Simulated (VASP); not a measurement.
# CdAu (P-6m2) in VASP: a series of runs

Runs on CdAu. Level: PBEsol. Tasks: single point.

Everything below comes from runs of VASP 6.6.1. Logs are shortened: lines on timing, memory, paths and dates and some standing lists are left out, and cuts for length are marked.

## 1. The cell of the first run

Symmetry: P-6m2, No. 187, hexagonal system. Conventional cell: a = 3.180 Å, b = 3.180 Å, c = 4.970 Å, α = 90.00°, β = 90.00°, γ = 120.00°. Within 4.1 Å of Cd (site symmetry -6m2) lie 6 Au at 3.09 Å and 6 Cd at 3.18 Å. Au (site symmetry -6m2) has 6 Cd at 3.09 Å and 6 Au at 3.18 Å within 4.1 Å.

## 2. Single point, PBEsol

INCAR

```
SYSTEM = CdAu
  PREC = Accurate
  ENCUT = 520
  EDIFF = 1E-6
  ISMEAR = 0
  SIGMA = 0.15
  LREAL = .FALSE.
  LASPH = .TRUE.
  NELM = 60
  ALGO = Fast
  ISIF = 2
  LWAVE = .FALSE.
  LCHARG = .TRUE.
  GGA = PS
  LELF = .TRUE.
  LVHAR = .TRUE.
  NBANDS = 18
```

KPOINTS

```
Automatic mesh
0
G
  18 18 10
  0 0 0
```

POSCAR

```
CdAu
1.0
    3.1803000000      0.0000000000      0.0000000000
   -1.5901500000      2.7542205917      0.0000000000
    0.0000000000      0.0000000000      4.9697000000
Cd Au
1 1
Direct
    0.0000000000      0.0000000000      0.0000000000
    0.3333333333      0.6666666667      0.5000000000
```

Potentials or basis: VASP PAW PBE potentials, release 64 (Cd, Au).

The run is started by

```bash
$ cat potpaw_PBE.64/Cd/POTCAR potpaw_PBE.64/Au/POTCAR > POTCAR
$ mpirun -np 1 vasp_std > vasp.out
```

OUTCAR:

```text
SYSTEM = CdAu
   PREC = Accurate
   ENCUT = 520
   EDIFF = 1E-6
   ISMEAR = 0
   LREAL = .FALSE.
   LASPH = .TRUE.
   NELM = 60
   ISIF = 2
   GGA = PS

 ion  position               nearest neighbor table
   1  0.000  0.000  0.000-   2 3.09   2 3.09   2 3.09   2 3.09   2 3.09   2 3.09
   2  0.333  0.667  0.500-   1 3.09   1 3.09   1 3.09   1 3.09   1 3.09   1 3.09

  LATTYP: Found a hexagonal cell.
 ALAT       =     3.1803000000
 C/A-ratio  =     1.5626513222

  Lattice vectors:

 A1 = (   3.1803000000,   0.0000000000,   0.0000000000)
 A2 = (  -1.5901500000,   2.7542205917,   0.0000000000)
 A3 = (   0.0000000000,   0.0000000000,   4.9697000000)

Analysis of symmetry for initial positions (statically):
=====================================================================
 Subroutine PRICEL returns:
 Original cell was already a primitive cell.

 Routine SETGRP: Setting up the symmetry group for a
 hexagonal supercell.

 Subroutine GETGRP returns: Found 12 space group operations
 (whereof 12 operations were pure point group operations)
 out of a pool of 24 trial point group operations.

The static configuration has the point symmetry D_3h.

Analysis of symmetry for dynamics (positions and initial velocities):
=====================================================================
 Subroutine PRICEL returns:
 Original cell was already a primitive cell.

 Routine SETGRP: Setting up the symmetry group for a
 hexagonal supercell.

 Subroutine GETGRP returns: Found 12 space group operations
 (whereof 12 operations were pure point group operations)
 out of a pool of 24 trial point group operations.

The dynamic configuration has the point symmetry D_3h.

 Subroutine INISYM returns: Found 12 space group operations
 (whereof 12 operations are pure point group operations),
 and found     1 'primitive' translations

----------------------------------------------------------------------------------------

                                     Primitive cell

  volume of cell :      43.5308

  direct lattice vectors                    reciprocal lattice vectors
     3.180300000  0.000000000  0.000000000     0.314435745  0.181539562  0.000000000
    -1.590150000  2.754220592  0.000000000     0.000000000  0.363079124  0.000000000
     0.000000000  0.000000000  4.969700000     0.000000000  0.000000000  0.201219390

  length of vectors
     3.180300000  3.180300000  4.969700000     0.363079124  0.363079124  0.201219390

  position of ions in fractional coordinates (direct lattice)
     0.000000000  0.000000000  0.000000000
     0.333333333  0.666666667  0.500000000

  ion indices of the primitive-cell ions
   primitive index   ion index
                 1           1
                 2           2

----------------------------------------------------------------------------------------

 KPOINTS: Automatic mesh

Automatic generation of k-mesh.
 Grid dimensions read from file:
 generate k-points for:   18   18   10

 Generating k-lattice:

  Cartesian coordinates                     Fractional coordinates (reciprocal lattice)
     0.017468653  0.010085531  0.000000000     0.055555556  0.000000000  0.000000000
     0.000000000  0.020171062  0.000000000     0.000000000  0.055555556  0.000000000
     0.000000000  0.000000000  0.020121939     0.000000000  0.000000000  0.100000000

  Length of vectors
     0.020171062  0.020171062  0.020121939

  Shift w.r.t. Gamma in fractional coordinates (k-lattice)
     0.000000000  0.000000000  0.000000000

 Subroutine IBZKPT returns following result:
 ===========================================

 Found    222 irreducible k-points:

 Following reciprocal coordinates:
            Coordinates               Weight
  0.000000  0.000000  0.000000      1.000000
  0.055556 -0.000000  0.000000      6.000000
  0.111111 -0.000000  0.000000      6.000000
  0.166667 -0.000000  0.000000      6.000000
  0.222222  0.000000  0.000000      6.000000
  0.277778 -0.000000  0.000000      6.000000
[... 16 lines left out ...]
  0.333333  0.111111  0.000000     12.000000
  0.388889  0.111111  0.000000     12.000000
 [... further k-points ...]
   k-points           NKPTS =    222   k-points in BZ     NKDIM =    222   number of bands    NBANDS=     18
   number of dos      NEDOS =    301   number of ions     NIONS =      2
   total plane-waves  NPLWV =  23040
   dimension x,y,z NGX =    24 NGY =   24 NGZ =   40
   dimension x,y,z NGXF=    48 NGYF=   48 NGZF=   80
   ions per type =               1   1
   NGX,Y,Z   is equivalent  to a cutoff of  12.55, 12.55, 13.38 a.u.
   NGXF,Y,Z  is equivalent  to a cutoff of  25.09, 25.09, 26.76 a.u.
 SYSTEM =  CdAu
   PREC   = accura    normal or accurate (medium, high low for compatibility)
   ISTART =      0    job   : 0-new  1-cont  2-samecut
   ICHARG =      2    charge: 1-file 2-atom 10-const
   ISPIN  =      1    spin polarized calculation?
   LNONCOLLINEAR =      F non collinear calculations
   LSORBIT =      F    spin-orbit coupling
   LASPH  =      T    aspherical Exc in radial PAW
   ENCUT  =  520.0 eV  38.22 Ry    6.18 a.u.   5.91  5.91  9.24*2*pi/ulx,y,z
   NELM   =     60;   NELMIN=  2; NELMDL= -5     # of ELM steps
   EDIFF  = 0.1E-05   stopping-criterion for ELM
   LREAL  =      F    real-space projection
   EDIFFG = 0.1E-04   stopping-criterion for IOM
   NSW    =      0    number of steps for IOM
   IBRION =     -1    ionic relax: 0-MD 1-quasi-New 2-CG
   NFREE  =      0    steps in history (QN), initial steepest desc. (CG)
   ISIF   =      2    stress and relaxation
   ISYM   =      2    0-nonsym 1-usesym 2-fastsym
   POTIM  = 0.5000    time-step for ionic-motion
   TEBEG  =    0.0;   TEEND  =   0.0 temperature during run
   PSTRESS=    0.0 pullay stress
   NELECT =      23.0000    total number of electrons
   NUPDOWN=      -1.0000    fix difference up-down
   EMIN   =  10.00;   EMAX   =-10.00  energy-range for DOS
   EFERMI =   0.00;   METHOD = LEGACY
   ISMEAR =     0;   SIGMA  =   0.15  broadening in eV -4-tet -1-fermi 0-gaus
   EFERMI_NEDOS =   21; number of points for ismear=-14 and -15
   IALGO  =     68    algorithm
   IMIX   =      4    mixing-type and parameters
     AMIX     =   0.40;   BMIX     =  1.00
     AMIX_MAG =   1.60;   BMIX_MAG =  1.00
  volume/ion in A,a.u.               =      21.77       146.88
  Fermi-wavevector in a.u.,A,eV,Ry     =   1.323483  2.501021 23.832072  1.751608
  Thomas-Fermi vector in A             =   2.453088
   LORBIT       =      0    0 simple, 1 ext, 2 COOP (PROOUT), +10 PAW based schemes
   GGA     = PS    functional components
   LHFCALC =     F    Hartree Fock is set to
   AEXX    =    0.0000 exact exchange contribution
   IVDW    =     0    specifies the selected vdW correction
   LEPSILON=     F    determine dielectric tensor
   LRPA    =     F    only Hartree local field effects (RPA)
 non-spin polarized calculation
 RMM-DIIS sequential band-by-band and
 Gauss-broadening in eV      SIGMA  =   0.15
  energy-cutoff  :      520.00
  volume of cell :       43.53
 maximum number of plane-waves:      1188
 NGX is ok and might be reduce to    24
   NGX = 11   NGY = 11   NGZ = 19

 number of electron      23.0000002 magnetization

 Free energy of the ion-electron system (eV)
  ---------------------------------------------------
  ext. energy  EPLUGINS =         0.00000000
  ---------------------------------------------------
  free energy    TOTEN  =        -5.02607294 eV

  energy without entropy =       -5.01691196  energy(sigma->0) =       -5.02149245

 E-fermi :   4.2067     XC(G=0): -11.3245

 val. band max:        4.2006180872   @ k =   0.3333   0.1111   0.3000
 cond. band min:       4.2130225099   @ k =   0.3333  -0.0000   0.2000
 fundamental gap:      0.0124044227
 Fermi energy:         4.2066604511

 k-point     1 :       0.0000    0.0000    0.0000
  band No.  band energies     occupation
      1      -4.7300      2.00000
      2      -4.4362      2.00000
      3      -4.4362      2.00000
      4      -4.0320      2.00000
      5      -3.9995      2.00000
      6      -3.9995      2.00000
[... 10 lines left out ...]
     17      19.3884      0.00000
     18      19.7589      0.00000

 k-point     2 :       0.0556   -0.0000    0.0000
  band No.  band energies     occupation
      1      -4.7111      2.00000
      2      -4.4459      2.00000
      3      -4.4167      2.00000
      4      -4.0182      2.00000
      5      -4.0040      2.00000
      6      -3.9620      2.00000
[... 10 lines left out ...]
     17      19.5355      0.00000
     18      20.3413      0.00000

 k-point     3 :       0.1111   -0.0000    0.0000
  band No.  band energies     occupation
      1      -4.6650      2.00000
      2      -4.4700      2.00000
      3      -4.3602      2.00000
      4      -4.0717      2.00000
      5      -4.0170      2.00000
      6      -3.7496      2.00000
[... 10 lines left out ...]
     17      19.9088      0.00000
     18      20.2174      0.00000

 k-point     4 :       0.1667   -0.0000    0.0000
  band No.  band energies     occupation
      1      -4.6351      2.00000
      2      -4.4734      2.00000
      3      -4.2721      2.00000
      4      -4.1518      2.00000
      5      -4.0368      2.00000
      6      -3.3954      2.00000
[... 10 lines left out ...]
     17      18.9052      0.00000
     18      19.1999      0.00000

 k-point     5 :       0.2222    0.0000    0.0000
  band No.  band energies     occupation
      1      -4.6714      2.00000
      2      -4.4123      2.00000
      3      -4.2473      2.00000
      4      -4.1617      2.00000
      5      -4.0611      2.00000
      6      -2.9098      2.00000
[... 10 lines left out ...]
     17      17.5212      0.00000
     18      17.5934      0.00000

 k-point     6 :       0.2778   -0.0000    0.0000
  band No.  band energies     occupation
      1      -4.7380      2.00000
      2      -4.3458      2.00000
      3      -4.3255      2.00000
      4      -4.0869      2.00000
      5      -4.0412      2.00000
      6      -2.3186      2.00000
[... 10 lines left out ...]
     17      16.1795      0.00000
     18      17.0811      0.00000

 k-point     7 :       0.3333   -0.0000    0.0000
  band No.  band energies     occupation
      1      -4.8060      2.00000
      2      -4.4356      2.00000
      3      -4.2435      2.00000
      4      -4.1110      2.00000
      5      -3.9249      2.00000
      6      -1.6813      2.00000
[... 10 lines left out ...]
     17      14.9064      0.00000
     18      16.9633      0.00000

 k-point     8 :       0.3889   -0.0000    0.0000
  band No.  band energies     occupation
      1      -4.8623      2.00000
      2      -4.5069      2.00000
      3      -4.1788      2.00000
      4      -4.1306      2.00000
      5      -3.8277      2.00000
      6      -1.1423      2.00000
[... 10 lines left out ...]
     17      13.7442      0.00000
     18      16.9007      0.00000
[... 229 lines left out ...]
     17      18.7349      0.00000
     18      19.2469      0.00000

 k-point    20 :       0.1667    0.1111    0.0000
  band No.  band energies     occupation
      1      -4.5929      2.00000
      2      -4.4702      2.00000
      3      -4.2715      2.00000
      4      -4.1476      2.00000
      5      -4.0840      2.00000
      6      -2.6841      2.00000
[... 10 lines left out ...]
     17      17.4964      0.00000
     18      18.5721      0.00000

 k-point    21 :       0.2222    0.1111    0.0000
  band No.  band energies     occupation
      1      -4.6585      2.00000
      2      -4.3724      2.00000
      3      -4.3566      2.00000
      4      -4.1158      2.00000
      5      -4.0546      2.00000
      6      -2.0900      2.00000
[... 10 lines left out ...]
     17      16.2469      0.00000
     18      17.8983      0.00000

 k-point    22 :       0.2778    0.1111    0.0000
  band No.  band energies     occupation
      1      -4.7224      2.00000
      2      -4.4344      2.00000
      3      -4.2760      2.00000
      4      -4.1454      2.00000
      5      -3.9692      2.00000
      6      -1.4493      2.00000
[... 10 lines left out ...]
     17      14.9993      0.00000
     18      17.3972      0.00000

 k-point    23 :       0.3333    0.1111    0.0000
  band No.  band energies     occupation
      1      -4.7751      2.00000
      2      -4.4965      2.00000
      3      -4.1957      2.00000
      4      -4.1694      2.00000
      5      -3.9002      2.00000
      6      -0.9081      2.00000
[... 10 lines left out ...]
     17      13.8356      0.00000
     18      17.0414      0.00000

 k-point    24 :       0.3889    0.1111    0.0000
  band No.  band energies     occupation
      1      -4.8095      2.00000
      2      -4.5363      2.00000
      3      -4.1850      2.00000
      4      -4.1430      2.00000
      5      -3.8552      2.00000
      6      -0.6700      2.00000
[... 10 lines left out ...]
     17      12.8751      0.00000
     18      16.8042      0.00000

 [... further k-points ...]

------------------------ aborting loop because EDIFF is reached ----------------------------------------

  FORCE on cell =-STRESS in cart. coord.  units (eV):
  Direction    XX          YY          ZZ          XY          YZ          ZX
  --------------------------------------------------------------------------------------
  -------------------------------------------------------------------------------------
  Total       -2.9776972     -2.9776972     -3.9921172      0.0000000      0.0000000     -0.0000000
  in kB     -109.5958544   -109.5958544   -146.9321652      0.0000000      0.0000000     -0.0000000
  external PRESSURE =    -122.0412914 kB  Pullay stress =       0.0000000 kB

 VOLUME and BASIS-vectors are now :
 -----------------------------------------------------------------------------
  energy-cutoff  :      520.00
  volume of cell :       43.53
      direct lattice vectors                 reciprocal lattice vectors
     3.180300000  0.000000000  0.000000000     0.314435745  0.181539562  0.000000000
    -1.590150000  2.754220592  0.000000000     0.000000000  0.363079124  0.000000000
     0.000000000  0.000000000  4.969700000     0.000000000  0.000000000  0.201219390

 POSITION                                       TOTAL-FORCE (eV/Angst)
 -----------------------------------------------------------------------------------
      0.00000      0.00000      0.00000        -0.000000     -0.000000      0.000000
     -0.00000      1.83615      2.48485         0.000000      0.000000      0.000000
 -----------------------------------------------------------------------------------
    total drift:                               -0.000000      0.000000     -0.000000

  FREE ENERGIE OF THE ION-ELECTRON SYSTEM (eV)
  ---------------------------------------------------
  free  energy   TOTEN  =        -5.0260729361 eV

  energy  without entropy=       -5.0169119587  energy(sigma->0) =       -5.02149245
```

It took 73 s on 1 thread of Intel Xeon Platinum 8124M at 3.00GHz (Skylake/Cascade Lake), shared host; peak memory 0.31 GiB.

Results:

- Free energy: -5.0261 eV
- Pressure: -12.2 GPa
- Band gap on the k mesh: zero (an odd number of electrons rules out a gap without spin polarisation)

Caveat: the cell stands under tension; the PAW data sets were made with another functional, which shifts forces and pressure a little; spin-orbit coupling is left out, which moves the levels of the heavy elements.

## 3. Single point, PBEsol

This run uses another cell than the first one, of 15.18 Å³/atom.

INCAR

```
PREC = Accurate ; ENCUT = 520
EDIFF = 1E-6 ; ISMEAR = 0
SIGMA = 0.15 ; LREAL = F
LASPH = T ; NELM = 80
ALGO = Normal ; ISIF = 2
LWAVE = F ; LCHARG = T
GGA = PS ; LELF = T
LVHAR = T ; NBANDS = 18
```

KPOINTS

```
regular mesh
0
Gamma
  18 18 10
```

POSCAR

```
CdAu
1.0
    2.8774000000      0.0000000000      0.0000000000
   -1.4387000000      2.4919014968      0.0000000000
    0.0000000000      0.0000000000      4.2334000000
Cd Au
1 1
Direct
    0.0000000000      0.0000000000      0.0000000000
    0.3333333333      0.6666666667      0.5000000000
```

Potentials or basis: VASP PAW PBE potentials, release 64 (Cd, Au).

The run is started by

```bash
$ cat potpaw_PBE.64/Cd/POTCAR potpaw_PBE.64/Au/POTCAR > POTCAR
$ mpirun -np 1 vasp_std > vasp.out
```

Run time: 52 s. Hardware: 1 thread of Intel Xeon Platinum 8124M at 3.00GHz (Skylake/Cascade Lake), shared host; peak memory 0.25 GiB.

The run converged. Its results:

```
Free energy            : -4.7035 eV
Pressure               : 39.0 GPa
Band gap on the k mesh : zero (an odd number of electrons rules out a gap without spin polarisation)
```

Stress tensor (GPa, compression positive):
```
34.81  0.00  0.00
 0.00 34.81  0.00
 0.00  0.00 47.46
```

Levels at points of the mesh, in eV from the Fermi level:
| k point | band 9 | band 10 | band 11 | band 12 | band 13 | band 14 | band 15 | band 16 |
| --- | --- | --- | --- | --- | --- | --- | --- | --- |
| (0.00, 0.00, 0.00) | -5.45 | -3.97 | -3.97 | -1.91 | 3.31 | 13.33 | 15.81 | 15.81 |
| (0.50, 0.00, 0.00) | -3.98 | -2.82 | -2.80 | -0.19 | 5.77 | 6.22 | 7.78 | 8.30 |
| (0.00, 0.00, 0.50) | -5.18 | -5.18 | -4.02 | -4.02 | 11.53 | 13.13 | 13.88 | 14.61 |
| (0.50, 0.00, 0.50) | -4.24 | -2.78 | -2.18 | -1.16 | 2.36 | 2.98 | 11.90 | 12.02 |

Caveat: the cell stands under pressure; the PAW data sets were made with another functional, which shifts forces and pressure a little; spin-orbit coupling is left out, which moves the levels of the heavy elements.

(Continued in part 2 of 2.)
